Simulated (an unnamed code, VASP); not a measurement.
# NaPt2I in two plane-wave programs

Aim: how closely do two programs agree when they are given the same cell, functional and k mesh? The cell is invented: other elements were put on sites of a known structure type. It may not be a known or stable phase. The cell is taken from a series of VASP runs on this material, whose earlier steps may have relaxed, scaled or displaced it; both programs get it as it stands.

Program: the unnamed code. Level of theory: plane waves, with VASP 6.6.1 beside it; band structure at PBE, single point at PBE and band structure at PBE, spin-orbit coupling. Results are calculated unless marked as measured.

## (1) Set-up

The structure is trigonal, space group P-3m1 (No. 164). The conventional cell has a = 4.801 Å, b = 4.801 Å, c = 5.885 Å, α = 90.00°, β = 90.00°, γ = 120.00°. Nearest to Na lie 2 I at 2.94 Å. Pt has 3 I at 2.78 Å and 3 Pt at 2.79 Å nearest. Nearest to I lie 6 Pt at 2.78 Å and 2 Na at 2.94 Å. Farther neighbours and most contacts between anions are not listed.

## (2) VASP: band structure, PBE

With cell and atoms fixed, the geometry can't cause a difference; cores, projectors, grids and the points listed under the comparison can.

Lines of VASP's logs that name or quote its potential files are left out.

File INCAR:

```
SYSTEM = NaPt2I
PREC = Accurate
ENCUT = 400
EDIFF = 1E-06
NELM = 100
ISMEAR = 0
SIGMA = 0.05
LREAL = .FALSE.
ALGO = Normal
GGA = PE
NBANDS = 31
LORBIT = 11
LWAVE = .FALSE.
LCHARG = .FALSE.
KPAR = 2
```

File POSCAR:

```
NaPt2I
1.0
    4.8010783366      0.0000000000      0.0000000000
   -2.4005391683      4.1578557924      0.0000000000
    0.0000000000      0.0000000000      5.8848318102
Na Pt I
1 2 1
Direct
    0.0000000000      0.0000000000      0.5000000000
    0.3333333300      0.6666666700      0.0251689436
    0.6666666700      0.3333333300      0.9748310564
    0.0000000000      0.0000000000      0.0000000000
```

File KPOINTS:

```
Automatic mesh
0
Gamma
5 5 4
0 0 0
```

File KPOINTS_OPT:

```
Line mode
16
Line-mode
Reciprocal
  0.00000000   0.00000000   0.00000000 GAMMA
  0.50000000   0.00000000   0.00000000 M

  0.50000000   0.00000000   0.00000000 M
  0.33333333   0.33333333   0.00000000 K

  0.33333333   0.33333333   0.00000000 K
  0.00000000   0.00000000   0.00000000 GAMMA

  0.00000000   0.00000000   0.00000000 GAMMA
  0.00000000   0.00000000   0.50000000 A

  0.00000000   0.00000000   0.50000000 A
  0.50000000   0.00000000   0.50000000 L

  0.50000000   0.00000000   0.50000000 L
  0.33333333   0.33333333   0.50000000 H

  0.33333333   0.33333333   0.50000000 H
  0.00000000   0.00000000   0.50000000 A

  0.50000000   0.00000000   0.50000000 L
  0.50000000   0.00000000   0.00000000 M

  0.33333333   0.33333333   0.00000000 K
  0.33333333   0.33333333   0.50000000 H
```

The projector-augmented-wave data sets are Na_pv, Pt and I (PBE family, release 64).

Run with:

```sh
$ mpirun -np 2 vasp_std
```

Numbers of over 12 decimals in the logs are rounded to 6 here.

What it wrote:

```text
[banner, memory and clock lines left out]
running    2 mpi-ranks, on    1 nodes
 distrk:  each k-point on    1 cores,    2 groups
 distr:  one band on    1 cores,    1 groups

 POSCAR found type information on POSCAR NaPtI
 POSCAR found :  3 types and       4 ions
 LDA part: xc-table for (Slater+PW92), standard interpolation
 POSCAR, INCAR and KPOINTS ok, starting setup
 FFT: planning ... GRIDC
 FFT: planning ... GRID_SOFT
 FFT: planning ... GRID
 WAVECAR not read
 entering main loop
       N       E                     dE             d eps       ncg     rms          rms(c)
DAV:   1     0.207048922994E+03    0.20705E+03   -0.12549E+04  1054   0.830E+02
DAV:   2    -0.744373333566E+00   -0.20779E+03   -0.18718E+03  1082   0.230E+02
DAV:   3    -0.141500777504E+02   -0.13406E+02   -0.13115E+02  1305   0.613E+01
DAV:   4    -0.144125004188E+02   -0.26242E+00   -0.26190E+00  1201   0.891E+00
DAV:   5    -0.144217203842E+02   -0.92200E-02   -0.92197E-02  1368   0.162E+00    0.136E+01
DAV:   6    -0.141604852840E+02    0.26124E+00   -0.99588E-02  1270   0.183E+00    0.803E+00
DAV:   7    -0.140566444218E+02    0.10384E+00   -0.20827E-01  1217   0.246E+00    0.149E+00
DAV:   8    -0.140548275507E+02    0.18169E-02   -0.12593E-02  1224   0.517E-01    0.143E+00
DAV:   9    -0.140545745868E+02    0.25296E-03   -0.16779E-03  1187   0.212E-01    0.842E-01
DAV:  10    -0.140552295822E+02   -0.65500E-03   -0.47134E-03  1110   0.299E-01    0.192E-01
DAV:  11    -0.140554835813E+02   -0.25400E-03   -0.26256E-04  1202   0.714E-02    0.140E-01
DAV:  12    -0.140556333134E+02   -0.14973E-03   -0.22761E-04  1103   0.615E-02    0.101E-01
DAV:  13    -0.140556331626E+02    0.15085E-06   -0.36945E-06  1268   0.916E-03
   1 F= -.14055633E+02 E0= -.14053564E+02  d E =-.413907E-02
 Start KPOINTS_OPT (optional k-point list driver)
k-point batch [1-17\144]
       N       E                     dE             ncg
DAV:   1     0.177415571008E+04   -0.52100E+04     1070
DAV:   2    -0.169796968796E+04   -0.34721E+04     1075
DAV:   3    -0.192651544011E+04   -0.22855E+03     1313
DAV:   4    -0.193127506625E+04   -0.47596E+01     1152
DAV:   5    -0.193142936545E+04   -0.15430E+00     1357
DAV:   6    -0.193143227773E+04   -0.29123E-02     1188
DAV:   7    -0.193143240526E+04   -0.12753E-03     1417
DAV:   8    -0.193143241165E+04   -0.63873E-05     1044
DAV:   9    -0.193143241197E+04   -0.32299E-06      807
[...]
k-point batch [137-144\144]
       N       E                     dE             ncg
DAV:   1     0.848678111350E+04   -0.62114E+04      496
DAV:   2     0.683973148285E+04   -0.16470E+04      496
DAV:   3     0.673352532393E+04   -0.10621E+03      633
DAV:   4     0.673125957087E+04   -0.22658E+01      531
DAV:   5     0.673118777031E+04   -0.71801E-01      705
DAV:   6     0.673118675114E+04   -0.10192E-02      538
DAV:   7     0.673118670102E+04   -0.50121E-04      714
DAV:   8     0.673118669875E+04   -0.22702E-05      449
DAV:   9     0.673118669864E+04   -0.11056E-06      389
```

Parts of OUTCAR (step 2):

```text
ion  position               nearest neighbor table
   1  0.000  0.000  0.500-   4 2.94   4 2.94
   2  0.333  0.667  0.025-   4 2.78   4 2.78   4 2.78   3 2.79   3 2.79   3 2.79
   3  0.667  0.333  0.975-   4 2.78   4 2.78   4 2.78   2 2.79   2 2.79   2 2.79
   4  0.000  0.000  0.000-   2 2.78   3 2.78   2 2.78   3 2.78   3 2.78   2 2.78   1 2.94   1 2.94

  LATTYP: Found a hexagonal cell.
 ALAT       =     4.8010783366
 C/A-ratio  =     1.2257312624

 Subroutine GETGRP returns: Found 12 space group operations
 (whereof 12 operations were pure point group operations)

The static configuration has the point symmetry D_3d.

 Found     17 irreducible k-points:

   k-points           NKPTS =     17   k-points in BZ     NKDIM =     17   number of bands    NBANDS=     31

   dimension x,y,z NGX =    32 NGY =   32 NGZ =   40
   dimension x,y,z NGXF=    64 NGYF=   64 NGZF=   80

   ENCUT  =  400.0 eV  29.40 Ry    5.42 a.u.   7.83  7.83  9.60*2*pi/ulx,y,z

   NELECT =      34.0000    total number of electrons

 k-points in reciprocal lattice and weights: Automatic mesh
   0.00000000  0.00000000  0.00000000       0.010
   0.20000000 -0.00000000  0.00000000       0.060
   0.40000000  0.00000000  0.00000000       0.060
   0.20000000  0.20000000  0.00000000       0.060
   0.40000000  0.20000000  0.00000000       0.060
   0.00000000  0.00000000  0.25000000       0.020
   0.20000000 -0.00000000  0.25000000       0.060
   0.00000000  0.20000000  0.25000000       0.060
   0.40000000  0.00000000  0.25000000       0.060
[...]
0.20000000  0.20000000  0.50000000       0.060
   0.40000000  0.20000000  0.50000000       0.060

 average (electrostatic) potential at core
       1 -46.9705       2 -68.8288       3 -68.8288       4 -93.8424

 E-fermi :   4.4474

 k-point     1 :       0.0000    0.0000    0.0000
  band No.  band energies     occupation
    ...
     12       1.6909      2.00000
     13       1.6909      2.00000
     14       2.9870      2.00000
     15       2.9870      2.00000
     16       3.0802      2.00000
     17       5.9620      0.00000
     18       5.9620      0.00000
     19       6.1537      0.00000
     20       7.4945      0.00000
     21       7.4945      0.00000
    ...

 k-point     2 :       0.2000   -0.0000    0.0000
  band No.  band energies     occupation
    ...
     13       2.7730      2.00000
     14       2.9814      2.00000
     15       3.1170      2.00000
     16       3.3083      2.00000
     17       4.0724      2.00000
     18       4.4719      0.48882
     19       6.2904      0.00000
     20       6.9849      0.00000
     21       7.6612      0.00000
     22       9.2480      0.00000
    ...

 k-point     3 :       0.4000    0.0000    0.0000
  band No.  band energies     occupation
    ...
     13       2.7288      2.00000
     14       2.9391      2.00000
     15       2.9531      2.00000
     16       3.3139      2.00000
     17       3.3503      2.00000
     18       4.6734      0.00000
     19       6.5699      0.00000
     20       6.7782      0.00000
     21       7.8202      0.00000
     22       9.1949      0.00000
    ...

  Total       -0.0081078     -0.0081078     -0.0352643      0.0000000      0.0000000      0.0000000
  in kB       -0.1105786     -0.1105786     -0.4809535      0.0000000      0.0000000      0.0000000
  external PRESSURE =      -0.2340369 kB  Pullay stress =       0.0000000 kB

  energy-cutoff  :      400.00
  volume of cell :      117.47
      direct lattice vectors                 reciprocal lattice vectors
     4.801078337  0.000000000  0.000000000     0.208286541  0.120254291  0.000000000
    -2.400539168  4.157855792  0.000000000     0.000000000  0.240508582  0.000000000
     0.000000000  0.000000000  5.884831810     0.000000000  0.000000000  0.169928391

 POSITION                                       TOTAL-FORCE (eV/Angst)
 -----------------------------------------------------------------------------------
      0.00000      0.00000      2.94242         0.000000      0.000000      0.000000
     -0.00000      2.77190      0.14811        -0.000000      0.000000     -0.008613
      2.40054      1.38595      5.73672        -0.000000     -0.000000      0.008613
      0.00000      0.00000      0.00000         0.000000      0.000000      0.000000
 -----------------------------------------------------------------------------------
    total drift:                               -0.000000      0.000000     -0.000000

  FREE ENERGIE OF THE ION-ELECTRON SYSTEM (eV)
  ---------------------------------------------------
  free  energy   TOTEN  =       -14.0556331626 eV

  energy  without entropy=      -14.0514940930  energy(sigma->0) =      -14.05356363

 total charge
# of ion       s       p       d       tot
------------------------------------------
    1        0.040   5.967   0.000   6.008
    2        0.608   0.331   8.275   9.214
    3        0.608   0.331   8.275   9.214
    4        1.515   2.572   0.163   4.249
--------------------------------------------------
tot          2.772   9.201  16.713  28.685

[... 3 further parts left out ...]
```

The run ends at a pressure of -0.02 GPa, with forces up to 0.0086 eV/Å.

## (3) the unnamed code: band structure, PBE

The unnamed code runs on its default PAW (the set named soft_2) files.

The same cell, functional, mesh and smearing now go to the unnamed code, which takes its cutoff from its data sets.

File input.yaml:

```yaml
crystal:
  lattice:
    - [4.8010783366, 0.0, 0.0]
    - [-2.4005391683, 4.1578557924, 0.0]
    - [0.0, 0.0, 5.8848318102]
  atoms:
    - { symbol: Na, position: [0.0, 0.0, 0.5] }
    - { symbol: Pt, position: [0.33333333, 0.66666667, 0.0251689436] }
    - { symbol: Pt, position: [0.66666667, 0.33333333, 0.9748310564] }
    - { symbol: I, position: [0.0, 0.0, 0.0] }
hamiltonian:
  xc: pbe
  pseudopotentials: { kind: paw }
kpoints:
  mp_grid: { grid: [5, 5, 4] }
  band_path:
    path:
      - [0.0, 0.0, 0.0]
      - [0.13333, 0.0, 0.0]
      - [0.3, 0.0, 0.0]
      - [0.46667, 0.0, 0.0]
      - [0.46667, 0.06667, 0.0]
      - [0.41111, 0.17778, 0.0]
      - [0.35556, 0.28889, 0.0]
      - [0.28889, 0.28889, 0.0]
      - [0.17778, 0.17778, 0.0]
      - [0.06667, 0.06667, 0.0]
      - [0.0, 0.0, 0.03333]
      - [0.0, 0.0, 0.2]
      - [0.0, 0.0, 0.36667]
      - [0.0, 0.0, 0.5]
      - [0.16667, 0.0, 0.5]
      - [0.3, 0.0, 0.5]
      - [0.46667, 0.0, 0.5]
      - [0.46667, 0.06667, 0.5]
      - [0.41111, 0.17778, 0.5]
      - [0.35556, 0.28889, 0.5]
      - [0.28889, 0.28889, 0.5]
      - [0.17778, 0.17778, 0.5]
      - [0.06667, 0.06667, 0.5]
      - [0.5, 0.0, 0.46667]
      - [0.5, 0.0, 0.3]
      - [0.5, 0.0, 0.13333]
      - [0.33333, 0.33333, 0.0]
      - [0.33333, 0.33333, 0.16667]
      - [0.33333, 0.33333, 0.33333]
      - [0.33333, 0.33333, 0.5]
    npoints: 1
scf:
  occupations: { method: gaussian, width: 0.05 }
  n_extra_bands: 8
output:
  forces: true
  stress: true
  eigenvalues: true
```

Run with:

```sh
$ dft run input.yaml --threads 2 --pin off --max-ram 4608MiB --backend cpu --events-out ev --progress --plain --runs-dir out
```

What it wrote:

```text
scf.n_extra_bands = 8 over 31 filled bands (N_el = 62.0): the run solves 39 bands
Engine: dft, aarch64-unknown-linux-gnu
Pseudopotentials: kind: paw
Pseudopotential: Na, paw, valence charge 9, recommended cutoff 420 eV (normal), Na.paw
Pseudopotential: Pt, paw, valence charge 18, recommended cutoff 420 eV (normal), Pt.paw
Pseudopotential: I, paw, valence charge 17, recommended cutoff 420 eV (normal), I.paw
Functional definition: PBE
  parameter kappa = 0.804
  parameter beta = 0.066725
  exchange = pbe_x(kappa = kappa, mu = beta*pi^2/3)
  correlation = pbe_c(beta = beta)
Crystal: 4 atoms, lattice volume = 117.474 Å³
Basis set: ecut = 420 eV, 2263 PW (Γ), exchange–correlation on 72×72×80 points (8 copies of the dense FFT grid, shifted against one another)
Bands: 39, of which v1, the nominal top of the filled ones, is band 31 counted from 1 (30 counted from 0)
Symmetry: 12 space group operations
Space group: P-3m1 (ITA 164), of the structure as read, at distance tolerance 4.9e-5 Å
k-points: 17 of 100
Non-local potential: Na, projectors of the file, l = 0: 3, l = 1: 2, l = 2: 1
Non-local potential: Pt, projectors of the file, l = 0: 3, l = 1: 2, l = 2: 2, l = 3: 1
Non-local potential: I, projectors of the file, l = 0: 2, l = 1: 2, l = 2: 2, l = 3: 2
PAW form: soft (Blöchl's): semilocal exchange-correlation on the pseudo side does not see the compensation charge
PAW one-centre angular grid: Na, 110 points (default); XC on 64 Gauss nodes
PAW one-centre angular grid: Pt, 590 points (default); XC on 64 Gauss nodes
PAW one-centre angular grid: I, 590 points (default); XC on 64 Gauss nodes
Initial density: superposition of atomic densities (neutral atoms: chi_scale 0, normalization atom), corrected by the library's trained network
Initial wavefunctions: pseudopotential atomic-orbital guess
Functional: x = pbe(κ = 0.804, μ = 0.219515), c = pbe(β = 0.066725)
SCF iter   1: F=—  HF=-34044.374634 eV  |F-HF|=—  |Δ(HF+E_count)|=         —  Δρ=4.27e-3  dr2=5.06e-2  ethr=1.77e-3  ⟨swp⟩=7.1  Hψ=2972  notcnv=0  defer=4
preconditioner: auto → LDOS  [insulator: Δε(μ)=0.362 eV  Ē_g=8.125 eV  σ=0.050 eV  W_gap=0.76  n_scr=22 (ndim 8)  ℏωp=18.1 eV  f_vac=0.286  D(μ)=3.32/eV (n_scr^D=22)  ε∞_Penn≈6.0  β→1.0]
SCF iter   2: F=—  HF=-34044.372079 eV  |F-HF|=—  |Δ(HF+E_count)|=   2.55e-3  Δρ=4.38e-3  dr2=3.31e-2  ethr=8.16e-5  ⟨swp⟩=2.9  Hψ=1180  notcnv=0  defer=33
SCF iter   3: F=—  HF=-34044.365021 eV  |F-HF|=—  |Δ(HF+E_count)|=   7.06e-3  Δρ=7.89e-4  dr2=8.55e-4  ethr=5.34e-5  ⟨swp⟩=2.0  Hψ=913  notcnv=0  defer=33
SCF iter   4: F=—  HF=-34044.364885 eV  |F-HF|=—  |Δ(HF+E_count)|=   1.36e-4  Δρ=3.75e-4  dr2=2.80e-4  ethr=1.38e-6  ⟨swp⟩=2.1  Hψ=908  notcnv=0  defer=33
SCF iter   5: F=—  HF=-34044.364840 eV  |F-HF|=—  |Δ(HF+E_count)|=   4.53e-5  Δρ=1.81e-4  dr2=6.54e-5  ethr=4.51e-7  ⟨swp⟩=2.0  Hψ=831  notcnv=0  defer=33
SCF iter   6: F=—  HF=-34044.364926 eV  |F-HF|=—  |Δ(HF+E_count)|=   8.56e-5  Δρ=3.22e-5  dr2=2.16e-6  ethr=1.06e-7  ⟨swp⟩=2.0  Hψ=888  notcnv=0  defer=33
SCF iter   7: F=-34044.364926 eV  HF=-34044.364926 eV  |F-HF|=2.20e-8  |Δ(HF+E_count)|=   2.45e-8  Δρ=7.74e-6  dr2=8.15e-8  ethr=1.61e-10  ⟨swp⟩=10.3  Hψ=3494  notcnv=0
SCF 1 converged in 7 iterations: F = -34044.364926 eV  dr2 = 8.15e-8
  greatest PAW one-centre occupation: 1.000 electrons in one spin orbital (limit 2), on the Pt atom at site 2 (counted from 0), in its partial waves of l = 0
NSCF: frozen V_eff on 30 k-points
SCF converged after 7 iterations
Free energy (F): -34044.364926 eV
Harris-Foulkes:  -34044.364926 eV  (|F-HF|=2.20e-8)
Internal energy: -34044.360789 eV  (E = F + TS)
E sigma→0 (E₀):  -34044.362857 eV
Entropy (-TS):   -0.004137 eV (-1.034 meV/atom)
Fermi energy:    8.881882 eV
--- Per-component energies (eV) ---
  E_band       = -1309.281971
  E_kinetic    = 1591.397326
  E_local      = -10410.440315  (includes V_loc(G=0)·N_el)
  E_nonlocal   = 427.432646
  E_hartree    = 4451.123318
  E_xc         = -690.168344
  E_vxc        = -783.647443  (∫ρ·V_xc dr)
  E_paw        = -23989.442411  (= ΣΔE_a)
  E_vpaw       = -1036.287124  (= ΣTr[D̂ρ^β])
  E_aug_tail   = 0.000346  (compensation charges beyond the density's cutoff)
  E_ewald      = -5424.263353
  E_smearing   = -0.004137  (= −TS)
  E_closure    = 0.000000  (closes the sum)
  Σ components = -34044.364926   (vs F -34044.364926, Δ=0.00e0)
--- Forces (eV/Å), atoms counted from 1 ---
  atom   1  Na    -0.00000000     0.00000000     0.00000000
  atom   2  Pt     0.00000000    -0.00000000    -0.00911063
  atom   3  Pt     0.00000000     0.00000000     0.00911063
  atom   4  I      0.00000000    -0.00000000     0.00000000
  max |Σ_I F_I| component: 9.25e-18 eV/Å
--- Stress (GPa, compression-positive) ---
        0.271980       0.000000       0.000000
        0.000000       0.271980       0.000000
        0.000000       0.000000      -0.000039
  P = ⅓ Tr σ = 0.1813 GPa (1.813 kbar)
--- Band table (eV; the first three rows and the last of 17) ---
  k-point 0: bands = [... 27 lower, 7.3930, 7.3930, 7.4753, 10.3967, 10.3967, 10.5652, 11.9402, 11.9402, ... 4 higher]
  k-point 1: bands = [... 27 lower, 7.3885, 7.3885, 7.4818, 10.1312, 10.4023, 10.4023, 12.0102, 12.0102, ... 4 higher]
  k-point 2: bands = [... 27 lower, 7.3839, 7.3839, 7.4792, 9.7004, 10.4081, 10.4081, 12.0829, 12.0829, ... 4 higher]
  k-point 16: bands = [... 27 lower, 7.1918, 7.2548, 7.7490, 8.1535, 10.0651, 11.2693, 11.3362, 13.2387, ... 4 higher]
```

It took 3.9 s on 2 threads of Arm Neoverse V2, shared host; peak memory 0.42 GiB.

The column dr2 measures how far the density is from self-consistency, as an energy; F and HF (Harris–Foulkes) agree once it is small.

## (4) Comparison

Known differences besides the potentials themselves: the data sets hold 62 valence electrons in the unnamed code (default PAW (the set named soft_2) files) and 34 in VASP; the cutoff is 420 eV in the unnamed code and 400 eV in VASP; VASP leaves aspherical gradient terms in its spheres out (LASPH is not set), the unnamed code keeps them. Total energies have different zeros and are not compared.

Compared:

```csv
quantity,unnamed code,VASP,difference
pressure (GPa),0.18,-0.02,+0.20
```

Levels from 3 eV below to 2 eV above the Fermi level differ by 27 meV r.m.s. and 40 meV at most; each VASP level is matched to the nearest of the unnamed code, which flatters the figure a little.

(Part 1 of 2 ends here.)

[Lines on the potential files, build, host, timing and source positions are cut from VASP's logs without a mark.]

[Logs are printed without paths, hosts, clocks, repeated set-up lines and the standing remarks that a program may print on its own settings, such as how far it seeks lower states.]

[Hosts, paths, dates, database ids (printed as entryN), source tags and the programs' standing remarks are cut or masked in the printed files.]
